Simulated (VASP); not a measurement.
# Ti2AlC (P6_3/mmc) in VASP: single point with r2SCAN

Aim: the single point of Ti2AlC with r2SCAN.

Program: VASP 6.6.1. These are calculated values, not measurements. Logs are shortened: lines on timing, memory, paths and dates and some standing lists are left out, and cuts for length are marked.

## Step 1: The cell of the first run

The structure is hexagonal, space group P6_3/mmc (No. 194). Conventional cell: a = 3.146 Å, b = 3.146 Å, c = 13.471 Å, α = 90.00°, β = 90.00°, γ = 120.00°. Within 2.9 Å of Ti (site symmetry 3m) lie 3 C at 2.13 Å and 3 Ti at 2.88 Å and 3 Al at 2.89 Å. Al (site symmetry -6m2) has 6 Ti at 2.89 Å and 6 Al at 3.15 Å and 6 C at 3.83 Å within 3.9 Å. Within 2.8 Å of C (site symmetry -3m) lie 6 Ti at 2.13 Å.

## Step 2: Single point, r2SCAN (biaxial strain in the a-b plane: +3.0 %)

POSCAR reads:

```
Ti2AlC
1.0
    3.1463842821      0.0000000000      0.0000000000
   -1.5731921410      2.7248487183      0.0000000000
    0.0000000000      0.0000000000     13.4713054974
Ti Al C
4 2 2
Direct
    0.3333333333      0.6666666667      0.0831486406
    0.6666666667      0.3333333333      0.5831486406
    0.6666666667      0.3333333333      0.9168513594
    0.3333333333      0.6666666667      0.4168513594
    0.3333333333      0.6666666667      0.7500000000
    0.6666666667      0.3333333333      0.2500000000
    0.0000000000      0.0000000000      0.0000000000
    0.0000000000      0.0000000000      0.5000000000
```

INCAR.step1 reads:

```
SYSTEM = Ti2AlC
PREC = Accurate ; ENCUT = 910
ISMEAR = 0 ; SIGMA = 0.1
LREAL = .FALSE. ; LASPH = .TRUE.
NELM = 120 ; NBANDS = 41
GGA = PE ; ALGO = Normal
EDIFF = 1E-5 ; LWAVE = .TRUE.
LCHARG = .FALSE. ; GGA_COMPAT = .FALSE.
```

INCAR.step2 reads:

```
SYSTEM = Ti2AlC
PREC = Accurate ; ENCUT = 910
EDIFF = 1E-6 ; ISMEAR = 0
SIGMA = 0.1 ; LREAL = .FALSE.
LASPH = .TRUE. ; NELM = 120
ALGO = Normal ; ISIF = 2
LWAVE = .FALSE. ; LCHARG = .FALSE.
METAGGA = R2SCAN ; LMIXTAU = .TRUE.
NBANDS = 41 ; ISTART = 1
GGA_COMPAT = .FALSE.
```

KPOINTS reads:

```
regular mesh
0
G
  12 12 4
  0 0 0
```

Potentials or basis: VASP PAW PBE potentials, release 64 (Ti_sv, Al, C_h).

Command:

```sh
cat potpaw_PBE.64/Ti_sv/POTCAR potpaw_PBE.64/Al/POTCAR potpaw_PBE.64/C_h/POTCAR > POTCAR
cp INCAR.step1 INCAR
mpirun -np 1 vasp_std > vasp.out
cp INCAR.step2 INCAR
mpirun -np 1 vasp_std > vasp.out
```

OUTCAR:

```text
SYSTEM = Ti2AlC
   PREC = Accurate
   ENCUT = 910
   EDIFF = 1E-6
   ISMEAR = 0
   LREAL = .FALSE.
   LASPH = .TRUE.
   NELM = 120
   ISIF = 2
   METAGGA = R2SCAN
   ISTART = 1

 ion  position               nearest neighbor table
   1  0.333  0.667  0.083-   7 2.13   7 2.13   7 2.13   3 2.88   3 2.88   3 2.88   6 2.89   6 2.89
                             6 2.89
   2  0.667  0.333  0.583-   8 2.13   8 2.13   8 2.13   4 2.88   4 2.88   4 2.88   5 2.89   5 2.89
                             5 2.89
   3  0.667  0.333  0.917-   7 2.13   7 2.13   7 2.13   1 2.88   1 2.88   1 2.88   5 2.89   5 2.89
                             5 2.89
   4  0.333  0.667  0.417-   8 2.13   8 2.13   8 2.13   2 2.88   2 2.88   2 2.88   6 2.89   6 2.89
                             6 2.89
   5  0.333  0.667  0.750-   2 2.89   3 2.89   2 2.89   3 2.89   2 2.89   3 2.89
   6  0.667  0.333  0.250-   1 2.89   4 2.89   1 2.89   4 2.89   1 2.89   4 2.89
   7  0.000  0.000  0.000-   1 2.13   3 2.13   1 2.13   3 2.13   3 2.13   1 2.13
   8  0.000  0.000  0.500-   2 2.13   4 2.13   4 2.13   2 2.13   2 2.13   4 2.13

  LATTYP: Found a hexagonal cell.
 ALAT       =     3.1463842821
 C/A-ratio  =     4.2815194489

  Lattice vectors:

 A1 = (   3.1463842821,   0.0000000000,   0.0000000000)
 A2 = (  -1.5731921410,   2.7248487183,   0.0000000000)
 A3 = (   0.0000000000,   0.0000000000,  13.4713054974)

Analysis of symmetry for initial positions (statically):
=====================================================================
 Subroutine PRICEL returns:
 Original cell was already a primitive cell.

 Routine SETGRP: Setting up the symmetry group for a
 hexagonal supercell.

 Subroutine GETGRP returns: Found 24 space group operations
 (whereof 12 operations were pure point group operations)
 out of a pool of 24 trial point group operations.

The static configuration has the point symmetry D_3d.
 The point group associated with its full space group is D_6h.

Analysis of symmetry for dynamics (positions and initial velocities):
=====================================================================
 Subroutine PRICEL returns:
 Original cell was already a primitive cell.

 Routine SETGRP: Setting up the symmetry group for a
 hexagonal supercell.

 Subroutine GETGRP returns: Found 24 space group operations
 (whereof 12 operations were pure point group operations)
 out of a pool of 24 trial point group operations.

The dynamic configuration has the point symmetry D_3d.
 The point group associated with its full space group is D_6h.

 Subroutine INISYM returns: Found 24 space group operations
 (whereof 12 operations are pure point group operations),
 and found     1 'primitive' translations

----------------------------------------------------------------------------------------

                                     Primitive cell

  volume of cell :     115.4952

  direct lattice vectors                    reciprocal lattice vectors
     3.146384282  0.000000000  0.000000000     0.317825132  0.183496426  0.000000000
    -1.573192141  2.724848718  0.000000000     0.000000000  0.366992851  0.000000000
     0.000000000  0.000000000 13.471305497     0.000000000  0.000000000  0.074231855

  length of vectors
     3.146384282  3.146384282 13.471305497     0.366992851  0.366992851  0.074231855

  position of ions in fractional coordinates (direct lattice)
     0.333333333  0.666666667  0.083148641
     0.666666667  0.333333333  0.583148641
     0.666666667  0.333333333  0.916851359
     0.333333333  0.666666667  0.416851359
     0.333333333  0.666666667  0.750000000
     0.666666667  0.333333333  0.250000000
     0.000000000  0.000000000  0.000000000
     0.000000000  0.000000000  0.500000000

  ion indices of the primitive-cell ions
   primitive index   ion index
                 1           1
                 2           2
                 3           3
                 4           4
                 5           5
                 6           6
                 7           7
                 8           8

----------------------------------------------------------------------------------------

 KPOINTS: regular mesh

Automatic generation of k-mesh.
 Grid dimensions read from file:
 generate k-points for:   12   12    4

 Generating k-lattice:

  Cartesian coordinates                     Fractional coordinates (reciprocal lattice)
     0.026485428  0.015291369  0.000000000     0.083333333  0.000000000  0.000000000
     0.000000000  0.030582738  0.000000000     0.000000000  0.083333333  0.000000000
     0.000000000  0.000000000  0.018557964     0.000000000  0.000000000  0.250000000

  Length of vectors
     0.030582738  0.030582738  0.018557964

  Shift w.r.t. Gamma in fractional coordinates (k-lattice)
     0.000000000  0.000000000  0.000000000

 Subroutine IBZKPT returns following result:
 ===========================================

 Found     57 irreducible k-points:

 Following reciprocal coordinates:
            Coordinates               Weight
  0.000000  0.000000  0.000000      1.000000
  0.083333  0.000000  0.000000      6.000000
  0.166667  0.000000  0.000000      6.000000
  0.250000  0.000000  0.000000      6.000000
  0.333333  0.000000  0.000000      6.000000
  0.416667  0.000000  0.000000      6.000000
[... 16 lines left out ...]
  0.250000  0.000000  0.250000     12.000000
  0.333333  0.000000  0.250000     12.000000
 [... further k-points ...]
   k-points           NKPTS =     57   k-points in BZ     NKDIM =     57   number of bands    NBANDS=     41
   number of dos      NEDOS =    301   number of ions     NIONS =      8
   total plane-waves  NPLWV = 143360
   dimension x,y,z NGX =    32 NGY =   32 NGZ =  140
   dimension x,y,z NGXF=    64 NGYF=   64 NGZF=  280
   ions per type =               4   2   2
   NGX,Y,Z   is equivalent  to a cutoff of  16.91, 16.91, 17.28 a.u.
   NGXF,Y,Z  is equivalent  to a cutoff of  33.82, 33.82, 34.55 a.u.
 SYSTEM =  Ti2AlC
   PREC   = accura    normal or accurate (medium, high low for compatibility)
   ISTART =      1    job   : 0-new  1-cont  2-samecut
   ICHARG =      0    charge: 1-file 2-atom 10-const
   ISPIN  =      1    spin polarized calculation?
   LNONCOLLINEAR =      F non collinear calculations
   LSORBIT =      F    spin-orbit coupling
   LASPH  =      T    aspherical Exc in radial PAW
   ENCUT  =  910.0 eV  66.88 Ry    8.18 a.u.   7.74  7.74 33.13*2*pi/ulx,y,z
   NELM   =    120;   NELMIN=  2; NELMDL=  0     # of ELM steps
   EDIFF  = 0.1E-05   stopping-criterion for ELM
   LREAL  =      F    real-space projection
   EDIFFG = 0.1E-04   stopping-criterion for IOM
   NSW    =      0    number of steps for IOM
   IBRION =     -1    ionic relax: 0-MD 1-quasi-New 2-CG
   NFREE  =      0    steps in history (QN), initial steepest desc. (CG)
   ISIF   =      2    stress and relaxation
   ISYM   =      2    0-nonsym 1-usesym 2-fastsym
   POTIM  = 0.5000    time-step for ionic-motion
   TEBEG  =    0.0;   TEEND  =   0.0 temperature during run
   PSTRESS=    0.0 pullay stress
   NELECT =      62.0000    total number of electrons
   NUPDOWN=      -1.0000    fix difference up-down
   EMIN   =  10.00;   EMAX   =-10.00  energy-range for DOS
   EFERMI =   0.00;   METHOD = LEGACY
   ISMEAR =     0;   SIGMA  =   0.10  broadening in eV -4-tet -1-fermi 0-gaus
   EFERMI_NEDOS =   21; number of points for ismear=-14 and -15
   IALGO  =     38    algorithm
   IMIX   =      4    mixing-type and parameters
     AMIX     =   0.40;   BMIX     =  1.00
     AMIX_MAG =   1.60;   BMIX_MAG =  1.00
  volume/ion in A,a.u.               =      14.44        97.42
  Fermi-wavevector in a.u.,A,eV,Ry     =   1.330508  2.514295 24.085729  1.770251
  Thomas-Fermi vector in A             =   2.459589
   LORBIT       =      0    0 simple, 1 ext, 2 COOP (PROOUT), +10 PAW based schemes
   METAGGA = R2SCAN    functional components
   LHFCALC =     F    Hartree Fock is set to
   AEXX    =    0.0000 exact exchange contribution
   IVDW    =     0    specifies the selected vdW correction
   LEPSILON=     F    determine dielectric tensor
   LRPA    =     F    only Hartree local field effects (RPA)
 non-spin polarized calculation
 Gauss-broadening in eV      SIGMA  =   0.10
  energy-cutoff  :      910.00
  volume of cell :      115.50
 maximum number of plane-waves:      7242
 NGX is ok and might be reduce to    32
   NGX = 15   NGY = 15   NGZ = 67

 number of electron      62.0000000 magnetization

 Free energy of the ion-electron system (eV)
  ---------------------------------------------------
  ext. energy  EPLUGINS =         0.00000000
  ---------------------------------------------------
  free energy    TOTEN  =       -91.34374286 eV

  energy without entropy =      -91.32930295  energy(sigma->0) =      -91.33652291

 E-fermi :   7.7768     XC(G=0): -12.0443

 val. band max:        7.7646875825   @ k =   0.2500   0.0833   0.0000
 cond. band min:       7.7893871452   @ k =   0.2500   0.0833   0.2500
 fundamental gap:      0.0246995627
 Fermi energy:         7.7767691797

 k-point     1 :       0.0000    0.0000    0.0000
  band No.  band energies     occupation
      1     -51.2735      2.00000
      2     -51.2734      2.00000
      3     -51.1987      2.00000
      4     -51.1986      2.00000
      5     -26.7314      2.00000
      6     -26.7287      2.00000
[... 33 lines left out ...]
     40      10.5386      0.00000
     41      10.6179      0.00000

 k-point     2 :       0.0833    0.0000    0.0000
  band No.  band energies     occupation
      1     -51.2700      2.00000
      2     -51.2699      2.00000
      3     -51.1975      2.00000
      4     -51.1974      2.00000
      5     -26.7255      2.00000
      6     -26.7229      2.00000
[... 33 lines left out ...]
     40      10.5797      0.00000
     41      10.6701      0.00000

 k-point     3 :       0.1667    0.0000    0.0000
  band No.  band energies     occupation
      1     -51.2603      2.00000
      2     -51.2603      2.00000
      3     -51.1944      2.00000
      4     -51.1943      2.00000
      5     -26.7100      2.00000
      6     -26.7077      2.00000
[... 875 lines left out ...]
      2     -51.2464      2.00000
      3     -51.1907      2.00000
      4     -51.1906      2.00000
      5     -26.6910      2.00000
      6     -26.6897      2.00000
[... 33 lines left out ...]
     40      10.7437      0.00000
     41      10.8017      0.00000

 k-point    24 :       0.3333    0.0000    0.2500
  band No.  band energies     occupation
      1     -51.2313      2.00000
      2     -51.2313      2.00000
      3     -51.1882      2.00000
      4     -51.1882      2.00000
      5     -26.6785      2.00000
      6     -26.6775      2.00000
[... 33 lines left out ...]
     40      10.7419      0.00000
     41      10.7444      0.00000

 [... further k-points ...]
[... 5 lines left out ...]
  --------------------------------------------------------------------------------------
  -------------------------------------------------------------------------------------
  Total       -6.4422136     -6.4422136      1.3295557     -0.0000000      0.0000000      0.0000000
  in kB      -89.3679625    -89.3679625     18.4439220     -0.0000000      0.0000000      0.0000000
  external PRESSURE =     -53.4306676 kB  Pullay stress =       0.0000000 kB

 VOLUME and BASIS-vectors are now :
 -----------------------------------------------------------------------------
  energy-cutoff  :      910.00
  volume of cell :      115.50
      direct lattice vectors                 reciprocal lattice vectors
     3.146384282  0.000000000  0.000000000     0.317825132  0.183496426  0.000000000
    -1.573192141  2.724848718  0.000000000     0.000000000  0.366992851  0.000000000
     0.000000000  0.000000000 13.471305497     0.000000000  0.000000000  0.074231855

 POSITION                                       TOTAL-FORCE (eV/Angst)
 -----------------------------------------------------------------------------------
     -0.00000      1.81657      1.12012         0.000000      0.000000      0.088396
      1.57319      0.90828      7.85577        -0.000000     -0.000000      0.088396
      1.57319      0.90828     12.35118        -0.000000      0.000000     -0.088396
     -0.00000      1.81657      5.61553         0.000000      0.000000     -0.088396
     -0.00000      1.81657     10.10348         0.000000      0.000000      0.000000
      1.57319      0.90828      3.36783         0.000000      0.000000      0.000000
      0.00000      0.00000      0.00000         0.000000      0.000000      0.000000
      0.00000      0.00000      6.73565         0.000000      0.000000      0.000000
 -----------------------------------------------------------------------------------
    total drift:                               -0.000001      0.000000     -0.000000

  FREE ENERGIE OF THE ION-ELECTRON SYSTEM (eV)
  ---------------------------------------------------
  free  energy   TOTEN  =       -91.3437428599 eV

  energy  without entropy=      -91.3293029506  energy(sigma->0) =      -91.33652291
```

Run time: 25 min. Hardware: 1 thread of Intel Xeon 6975P-C (Granite Rapids), shared host; peak memory 0.74 GiB.

What came out:

* Free energy: -91.3437 eV
* Pressure: -5.3 GPa
* Largest force: 0.088 eV/Å
* Band gap on the k mesh: zero (bands 31 and 32 overlap by 1.86 eV)

Forces on the atoms (eV/Å):
```
Ti   0.000  0.000  0.088
Ti   0.000  0.000  0.088
Ti   0.000  0.000 -0.088
Ti   0.000  0.000 -0.088
Al   0.000  0.000  0.000
Al   0.000  0.000  0.000
C    0.000  0.000  0.000
C    0.000  0.000  0.000
```

Caveat: the cell differs from its parent crystal (biaxial strain in the a-b plane: +3.0 %); the cutoff is under 1.25 times the usual one of these potentials, so pressure, stress and relaxed cells hold a basis-set (Pulay) error; the cell stands under tension; the PAW data sets were made with another functional, which shifts forces and pressure a little.
